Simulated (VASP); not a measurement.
# Band-edge properties of CuCl, part 2 of 9

Wanted: where the band edges of CuCl lie, how heavy the carriers are and how strain moves the gap. The start is a computed cell from the Materials Project.

VASP 6.6.1, plane waves and PAW; the level of theory is named at each step.

So far, least gap on mesh and path (eV): step 3 (bands on a dense mesh) 0.439.

**4. Effective masses**

Level of this step: LDA; plane waves and PAW (Cu, Cl) (VASP).

Masses follow from the curvature at each edge; two step lengths test the parabola and the numerical noise.

The input, INCAR:

```
SYSTEM = CuCl
PREC = Accurate
ENCUT = 400
EDIFF = 1E-08
NELM = 100
ISMEAR = 0
SIGMA = 0.02
LREAL = .FALSE.
ALGO = Normal
GGA = CA
NBANDS = 15
LASPH = .TRUE.
LORBIT = 11
LWAVE = .FALSE.
LCHARG = .FALSE.
KPAR = 4
```

The input, POSCAR:

```
CuCl
1.0
    1.9171590450      1.1068722900      3.0685600000
   -1.9171590450      1.1068722900      3.0685600000
    0.0000000000     -2.2137445810      3.0685600000
Cu Cl
1 1
Direct
    0.9896649830      0.9896649830      0.9896649830
    0.2433350170      0.2433350170      0.2433350170
```

The input, KPOINTS:

```
Automatic mesh
0
Gamma
10 10 10
0 0 0
```

The input, KPOINTS_OPT:

```
points round the band edges
26
Reciprocal
  0.0000000000   0.0000000000   0.0000000000 1
  0.0000000000   0.0000000000   0.0000000000 1
 -0.0024410027   0.0024410027  -0.0000000000 1
  0.0024410027  -0.0024410027   0.0000000000 1
 -0.0014093136  -0.0014093136   0.0028186271 1
  0.0014093136   0.0014093136  -0.0028186271 1
 -0.0039070119  -0.0039070119  -0.0039070119 1
  0.0039070119   0.0039070119   0.0039070119 1
 -0.0091537602   0.0091537602  -0.0000000000 1
  0.0091537602  -0.0091537602   0.0000000000 1
 -0.0052849259  -0.0052849259   0.0105698518 1
  0.0052849259   0.0052849259  -0.0105698518 1
 -0.0146512948  -0.0146512948  -0.0146512948 1
  0.0146512948   0.0146512948   0.0146512948 1
 -0.0024410027   0.0024410027  -0.0000000000 1
  0.0024410027  -0.0024410027   0.0000000000 1
 -0.0014093136  -0.0014093136   0.0028186271 1
  0.0014093136   0.0014093136  -0.0028186271 1
 -0.0039070119  -0.0039070119  -0.0039070119 1
  0.0039070119   0.0039070119   0.0039070119 1
 -0.0091537602   0.0091537602  -0.0000000000 1
  0.0091537602  -0.0091537602   0.0000000000 1
 -0.0052849259  -0.0052849259   0.0105698518 1
  0.0052849259   0.0052849259  -0.0105698518 1
 -0.0146512948  -0.0146512948  -0.0146512948 1
  0.0146512948   0.0146512948   0.0146512948 1
```

PAW data sets: Cu and Cl (LDA family, release 64).

Command:

```
mpirun -np 4 vasp_std
```

Output:

```text
[... set-up lines as in an earlier step ...]
 entering main loop
       N       E                     dE             d eps       ncg     rms          rms(c)
DAV:   1     0.103794432570E+03    0.10379E+03   -0.72653E+03  3502   0.123E+03
DAV:   2     0.311982809064E+00   -0.10348E+03   -0.94910E+02  3690   0.250E+02
DAV:   3    -0.775772540556E+01   -0.80697E+01   -0.79465E+01  4552   0.758E+01
DAV:   4    -0.796264981924E+01   -0.20492E+00   -0.20455E+00  4065   0.119E+01
DAV:   5    -0.797141350288E+01   -0.87637E-02   -0.87629E-02  5076   0.270E+00    0.569E+00
DAV:   6    -0.784370714867E+01    0.12771E+00   -0.19113E+00  3921   0.390E+01    0.342E+00
DAV:   7    -0.774121326577E+01    0.10249E+00   -0.55847E-01  3977   0.217E+01    0.185E+00
DAV:   8    -0.773628893332E+01    0.49243E-02   -0.14298E-02  4825   0.113E+00    0.570E-01
DAV:   9    -0.773491315618E+01    0.13758E-02   -0.37445E-03  4614   0.182E+00    0.434E-02
DAV:  10    -0.773494336583E+01   -0.30210E-04   -0.43394E-04  5392   0.292E-01    0.204E-02
DAV:  11    -0.773494954937E+01   -0.61835E-05   -0.26499E-05  5563   0.716E-02    0.105E-02
DAV:  12    -0.773494767842E+01    0.18710E-05   -0.33841E-06  5535   0.240E-02    0.574E-03
DAV:  13    -0.773494751189E+01    0.16653E-06   -0.91187E-07  5500   0.215E-02    0.143E-03
DAV:  14    -0.773494751868E+01   -0.67932E-08   -0.12375E-07  5034   0.663E-03    0.624E-04
DAV:  15    -0.773494751606E+01    0.26248E-08   -0.90262E-09  2601   0.254E-03
   1 F= -.77349475E+01 E0= -.77349475E+01  d E =-.185508E-30
 Start KPOINTS_OPT (optional k-point list driver)
k-point batch [1-26\26]
       N       E                     dE             ncg
DAV:   1     0.513749573973E+04    0.23274E+04      780
DAV:   2     0.243272533767E+04   -0.27048E+04      801
DAV:   3     0.218410111675E+04   -0.24862E+03      997
DAV:   4     0.217817870964E+04   -0.59224E+01      969
DAV:   5     0.217801152993E+04   -0.16718E+00     1056
DAV:   6     0.217800394797E+04   -0.75820E-02     1090
DAV:   7     0.217800364698E+04   -0.30098E-03     1162
DAV:   8     0.217800363865E+04   -0.83374E-05     1140
DAV:   9     0.217800363833E+04   -0.31414E-06      868
DAV:  10     0.217800363833E+04    0.17917E-09      845
```

The job ended after 47 s (4 MPI ranks of AMD EPYC 7R43, shared host; peak memory 0.61 GiB; 3 min of CPU time).

From OUTCAR (step 4):

```text
The static configuration has the point symmetry C_3v.

 Found    116 irreducible k-points:

   NELECT =      18.0000    total number of electrons

 E-fermi :   3.8336

 k-point     1 :       0.0000    0.0000    0.0000
  band No.  band energies     occupation
    ...
      5       2.0829      2.00000
      6       2.0829      2.00000
      7       3.6528      2.00000
      8       3.6786      2.00000
      9       3.6786      2.00000
     10       4.1175      0.00000
     11      10.2830      0.00000
     12      10.2830      0.00000
     13      10.5840      0.00000
     14      15.5207      0.00000
    ...

 k-point     2 :       0.1000    0.0000    0.0000
  band No.  band energies     occupation
    ...
      5       2.0749      2.00000
      6       2.0774      2.00000
      7       3.3573      2.00000
      8       3.6104      2.00000
      9       3.6224      2.00000
     10       4.6245      0.00000
     11      10.0654      0.00000
     12      10.4301      0.00000
     13      10.6844      0.00000
     14      15.0658      0.00000
    ...

  Total       -1.5230842     -1.5230842     -1.2899599      0.0000000      0.0000000      0.0000000
  in kB      -62.4587041    -62.4587041    -52.8987337      0.0000000      0.0000000      0.0000000
  external PRESSURE =     -59.2720473 kB  Pullay stress =       0.0000000 kB

 POSITION                                       TOTAL-FORCE (eV/Angst)
 -----------------------------------------------------------------------------------
      0.00000     -0.00000      9.11054         0.000000     -0.000000      0.000972
      0.00000     -0.00000      2.24006         0.000000      0.000000     -0.000972
 -----------------------------------------------------------------------------------
    total drift:                               -0.000000      0.000000     -0.000469

  FREE ENERGIE OF THE ION-ELECTRON SYSTEM (eV)
  ---------------------------------------------------
  free  energy   TOTEN  =        -7.7349475161 eV

  energy  without entropy=       -7.7349475161  energy(sigma->0) =       -7.73494752

[... 9 parts as in an earlier step ...]

[... 5 further parts left out ...]
```

This step gave:

```yaml
scf_cycles: 15
bands: 15
irreducible_k_points: 116
fermi_energy: 3.834 eV
pressure: -5.927 GPa
```

Central differences; holes have negative curvature. Effective masses along the Cartesian axes:

```
edge  band from the gap  direction  step (Å⁻¹)  mass (electron masses)
 VBM                 -1          x       0.008                  -1.793
 VBM                 -2          x       0.008                 -0.2451
 VBM                 -3          x       0.008                  -2.767
 VBM                 -1          y       0.008                  -1.791
 VBM                 -2          y       0.008                 -0.2451
 VBM                 -3          y       0.008                  -2.766
 VBM                 -1          z       0.008                    -3.1
 VBM                 -2          z       0.008                    -3.1
 VBM                 -3          z       0.008                 -0.2804
 VBM                 -1          x        0.03                  -1.827
 VBM                 -2          x        0.03                 -0.2553
 VBM                 -3          x        0.03                  -2.615
 VBM                 -1          y        0.03                  -1.793
 VBM                 -2          y        0.03                 -0.2566
 VBM                 -3          y        0.03                  -2.557
 VBM                 -1          z        0.03                  -3.103
 VBM                 -2          z        0.03                  -3.103
 VBM                 -3          z        0.03                 -0.2898
 CBM                  1          x       0.008                  0.1775
 CBM                  1          y       0.008                  0.1775
 CBM                  1          z       0.008                  0.2015
 CBM                  1          x        0.03                  0.1826
 CBM                  1          y        0.03                  0.1826
 CBM                  1          z        0.03                  0.2062
```

The run ends at a pressure of -5.93 GPa, with forces up to 9.7e-4 eV/Å.

**5. Bands with spin-orbit coupling**

This step: LDA, spin-orbit coupling; plane waves and PAW (Cu, Cl) (VASP 6.6.1).

Spin-orbit coupling can split and shift the band edges, more so for heavy elements, so the bands are solved again with spinors.

The input, INCAR:

```
SYSTEM = CuCl
PREC = Accurate
ENCUT = 400
EDIFF = 1E-06
NELM = 100
ISMEAR = 0
SIGMA = 0.02
LREAL = .FALSE.
ALGO = Normal
GGA = CA
LNONCOLLINEAR = .TRUE.
MAGMOM = 0 0 0 0 0 0
NBANDS = 30
GGA_COMPAT = .FALSE.
LASPH = .TRUE.
LSORBIT = .TRUE.
LMAXMIX = 4
LORBIT = 11
LWAVE = .FALSE.
LCHARG = .FALSE.
KPAR = 4
ISIF = 2
```

POSCAR is that of step 4.

KPOINTS is that of step 4.

The input, KPOINTS_OPT:

```
Line mode
16
Line-mode
Reciprocal
  0.00000000   0.00000000   0.00000000 GAMMA
  0.50000000   0.00000000   0.00000000 L

  0.50000000   0.00000000   0.00000000 L
  0.50000000   0.25340969  -0.25340969 B1

  0.74659031   0.50000000   0.25340969 B
  0.50000000   0.50000000   0.50000000 Z

  0.50000000   0.50000000   0.50000000 Z
  0.00000000   0.00000000   0.00000000 GAMMA

  0.00000000   0.00000000   0.00000000 GAMMA
  0.37670484   0.00000000  -0.37670484 X

  0.62329516   0.37670484   0.00000000 Q
  0.50000000   0.50000000   0.00000000 F

  0.50000000   0.50000000   0.00000000 F
  0.62329516   0.62329516   0.25340969 P1

  0.62329516   0.62329516   0.25340969 P1
  0.50000000   0.50000000   0.50000000 Z

  0.50000000   0.00000000   0.00000000 L
  0.74659031   0.37670484   0.37670484 P
```

Command:

```
mpirun -np 4 vasp_ncl
```

Output:

```text
[... set-up lines as in an earlier step ...]
 entering main loop
       N       E                     dE             d eps       ncg     rms          rms(c)
DAV:   1     0.148884430272E+03    0.14888E+03   -0.66280E+03 13246   0.124E+03
DAV:   2     0.111085918594E+02   -0.13778E+03   -0.12765E+03 13848   0.297E+02
DAV:   3    -0.706611503760E+01   -0.18175E+02   -0.17565E+02 16180   0.122E+02
DAV:   4    -0.793838593532E+01   -0.87227E+00   -0.86834E+00 17354   0.272E+01
DAV:   5    -0.797761119276E+01   -0.39225E-01   -0.39217E-01 18670   0.542E+00    0.571E+00
DAV:   6    -0.784364410171E+01    0.13397E+00   -0.18087E+00 17324   0.392E+01    0.334E+00
DAV:   7    -0.774758533546E+01    0.96059E-01   -0.57636E-01 17418   0.220E+01    0.189E+00
DAV:   8    -0.774277686637E+01    0.48085E-02   -0.14674E-02 19280   0.121E+00    0.619E-01
DAV:   9    -0.774115508500E+01    0.16218E-02   -0.42481E-03 19724   0.196E+00    0.687E-02
DAV:  10    -0.774120418994E+01   -0.49105E-04   -0.57316E-04 19112   0.255E-01    0.435E-02
DAV:  11    -0.774120449765E+01   -0.30771E-06   -0.43851E-05 21446   0.150E-01    0.149E-02
DAV:  12    -0.774120541447E+01   -0.91682E-06   -0.79904E-06 18082   0.320E-02
   1 F= -.77412054E+01 E0= -.77412054E+01  d E =-.467937E-16  mag=    -0.0000     0.0000     0.0000
 Start KPOINTS_OPT (optional k-point list driver)
k-point batch [1-144\144]
       N       E                     dE             ncg
DAV:   1     0.211337033216E+05   -0.43099E+05     8684
DAV:   2     0.144461389180E+04   -0.19689E+05     9114
DAV:   3    -0.118419553077E+04   -0.26288E+04    10482
DAV:   4    -0.131182888090E+04   -0.12763E+03    11120
DAV:   5    -0.131756261402E+04   -0.57337E+01    12262
DAV:   6    -0.131775192377E+04   -0.18931E+00    11996
DAV:   7    -0.131775418346E+04   -0.22597E-02    12404
DAV:   8    -0.131775420810E+04   -0.24647E-04     9376
DAV:   9    -0.131775420890E+04   -0.80071E-06     6688
```

It took 7.1 min on 4 MPI ranks; peak memory 2 GiB; 28 min of CPU time.

From OUTCAR (step 5):

```text
   k-points           NKPTS =    220   k-points in BZ     NKDIM =    220   number of bands    NBANDS=     30

   NELECT =      18.0000    total number of electrons

 E-fermi :   3.8369

 k-point     1 :       0.0000    0.0000    0.0000
  band No.  band energies     occupation
    ...
     14       3.6399      1.00000
     15       3.6527      1.00000
     16       3.6527      1.00000
     17       3.7345      1.00000
     18       3.7345      1.00000
     19       4.1172      0.00000
     20       4.1172      0.00000
     21      10.2250      0.00000
     22      10.2250      0.00000
     23      10.3273      0.00000
    ...

  Total       -1.5508459     -1.5508459     -1.3180731      0.0000000      0.0000000      0.0000000
  in kB      -63.5971573    -63.5971572    -54.0515979      0.0000000      0.0000000      0.0000000
  external PRESSURE =     -60.4153041 kB  Pullay stress =       0.0000000 kB

 POSITION                                       TOTAL-FORCE (eV/Angst)
 -----------------------------------------------------------------------------------
      0.00000     -0.00000      9.11054         0.000000     -0.000000      0.001013
      0.00000     -0.00000      2.24006         0.000000      0.000000     -0.001013
 -----------------------------------------------------------------------------------
    total drift:                               -0.000000     -0.000000     -0.000477

  FREE ENERGIE OF THE ION-ELECTRON SYSTEM (eV)
  ---------------------------------------------------
  free  energy   TOTEN  =        -7.7412054145 eV

  energy  without entropy=       -7.7412054145  energy(sigma->0) =       -7.74120541

 Spin-Orbit-Coupling matrix elements
 Ion:    1  E_soc:     -0.0093053
 Ion:    2  E_soc:     -0.0032101

 magnetization (x)
# of ion       s       p       d       tot
------------------------------------------
    1        0.000   0.000   0.000   0.000
    2       -0.000   0.000   0.000  -0.000
--------------------------------------------------
tot         -0.000   0.000   0.000   0.000

 magnetization (y)
# of ion       s       p       d       tot
------------------------------------------
    1        0.000   0.000   0.000   0.000
    2       -0.000   0.000   0.000  -0.000
--------------------------------------------------
tot         -0.000   0.000   0.000   0.000

 magnetization (z)
# of ion       s       p       d       tot
------------------------------------------
    1        0.000   0.000   0.000   0.000
    2        0.000   0.000   0.000   0.000
--------------------------------------------------
tot          0.000   0.000   0.000   0.000

[... 6 parts as in an earlier step ...]

[... 10 further parts left out ...]
```

Numbers from this step:

| Property | Result |
| --- | --- |
| SCF cycles | 12 |
| bands | 30 |
| irreducible k-points | 220 |
| free energy (TOTEN) | -7.741 eV |
| Fermi energy | 3.837 eV |
| pressure | -6.042 GPa |
| least gap on mesh and path | 0.3827 eV |
| least direct gap on mesh and path | 0.3827 eV |

The spin moment in the PAW sphere vanishes on all atoms.

On-site spin-orbit energy by atom:

| atom | on-site spin-orbit energy (eV) |
| --- | --- |
| Cu1 | -0.0093 |
| Cl2 | -0.0032 |

Electronic bands along the path, in eV, zero at the valence-band top; v1 is the highest filled band, c1 the lowest empty one:

| point | v4 | v3 | v2 | v1 | c1 | c2 | c3 | c4 |
| --- | --- | --- | --- | --- | --- | --- | --- | --- |
| Γ | -0.08 | -0.08 | 0.00 | 0.00 | 0.38 | 0.38 | 6.49 | 6.49 |
| 0.53 of the way | -0.46 | -0.37 | -0.32 | -0.31 | 2.20 | 2.20 | 5.91 | 5.92 |
| L | -0.73 | -0.73 | -0.58 | -0.58 | 2.79 | 2.79 | 6.64 | 6.64 |
| 0.53 of the way | -1.16 | -1.02 | -0.85 | -0.71 | 4.25 | 4.27 | 5.42 | 5.43 |
| B1 | -1.26 | -1.24 | -0.97 | -0.81 | 4.91 | 4.91 | 5.22 | 5.26 |
| jump to B | -1.26 | -1.24 | -0.97 | -0.81 | 4.91 | 4.91 | 5.22 | 5.26 |
| 0.53 of the way | -1.06 | -0.94 | -0.82 | -0.70 | 3.82 | 3.83 | 5.51 | 5.52 |
| Z | -0.70 | -0.70 | -0.57 | -0.57 | 2.66 | 2.66 | 6.78 | 6.78 |
| 0.53 of the way | -0.38 | -0.29 | -0.24 | -0.24 | 1.95 | 1.95 | 6.01 | 6.01 |
| Γ | -0.08 | -0.08 | 0.00 | 0.00 | 0.38 | 0.38 | 6.49 | 6.49 |
| 0.53 of the way | -0.92 | -0.91 | -0.39 | -0.33 | 3.14 | 3.14 | 5.89 | 5.91 |
| X | -1.31 | -1.07 | -1.02 | -0.92 | 4.14 | 4.14 | 4.97 | 5.00 |
| jump to Q | -1.31 | -1.07 | -1.02 | -0.92 | 4.14 | 4.14 | 4.97 | 5.00 |
| 0.53 of the way | -1.33 | -1.18 | -1.10 | -1.08 | 3.54 | 3.54 | 4.53 | 4.54 |
| F | -1.25 | -1.25 | -1.17 | -1.17 | 3.25 | 3.25 | 4.39 | 4.39 |
| 0.47 of the way | -1.31 | -1.19 | -1.09 | -1.08 | 3.49 | 3.50 | 4.61 | 4.62 |
| P1 | -1.30 | -1.05 | -1.02 | -0.93 | 4.00 | 4.00 | 5.15 | 5.18 |
| 0.47 of the way | -1.04 | -0.95 | -0.78 | -0.73 | 3.74 | 3.74 | 5.51 | 5.54 |
| Z | -0.70 | -0.70 | -0.57 | -0.57 | 2.66 | 2.66 | 6.78 | 6.78 |
| jump to L | -0.73 | -0.73 | -0.58 | -0.58 | 2.79 | 2.79 | 6.64 | 6.64 |
| 0.53 of the way | -1.01 | -0.93 | -0.80 | -0.75 | 3.88 | 3.89 | 5.55 | 5.58 |
| P | -1.30 | -1.05 | -1.02 | -0.93 | 4.00 | 4.00 | 5.15 | 5.18 |

Of the projections kept (Cu, Cl), the largest for each band there; the rest of the weight can lie on other orbitals:

| point | v4 | v3 | v2 | v1 | c1 | c2 | c3 | c4 |
| --- | --- | --- | --- | --- | --- | --- | --- | --- |
| Γ | Cu 0.78 | Cu 0.78 | Cu 0.79 | Cu 0.79 | Cu 0.59 | Cu 0.59 | Cu 0.99 | Cu 0.99 |
| L | Cu 0.85 | Cu 0.85 | Cu 0.85 | Cu 0.85 | Cu 0.75 | Cu 0.75 | Cl 0.72 | Cl 0.72 |
| B1 | Cu 0.98 | Cu 0.99 | Cu 0.95 | Cu 0.95 | Cu 0.60 | Cu 0.59 | Cu 0.62 | Cu 0.62 |
| B | Cu 0.98 | Cu 0.99 | Cu 0.95 | Cu 0.95 | Cu 0.60 | Cu 0.59 | Cu 0.62 | Cu 0.62 |
| Z | Cu 0.85 | Cu 0.85 | Cu 0.86 | Cu 0.86 | Cu 0.77 | Cu 0.77 | Cl 0.72 | Cl 0.72 |
| Γ | Cu 0.78 | Cu 0.78 | Cu 0.79 | Cu 0.79 | Cu 0.59 | Cu 0.59 | Cu 0.99 | Cu 0.99 |

(Part 2 of 9 ends here.)

[Lines on the potential files, build, host, timing and source positions are cut from VASP's logs without a mark.]

[Logs are printed without paths, hosts, clocks, repeated set-up lines and the standing remarks that a program may print on its own settings, such as how far it seeks lower states.]

[Hosts, paths, dates, database ids (printed as entryN), source tags and the programs' standing remarks are cut or masked in the printed files.]

[In band tables of VASP the shares of atoms and orbitals are scaled to a sum of 1 inside the atoms' spheres.]
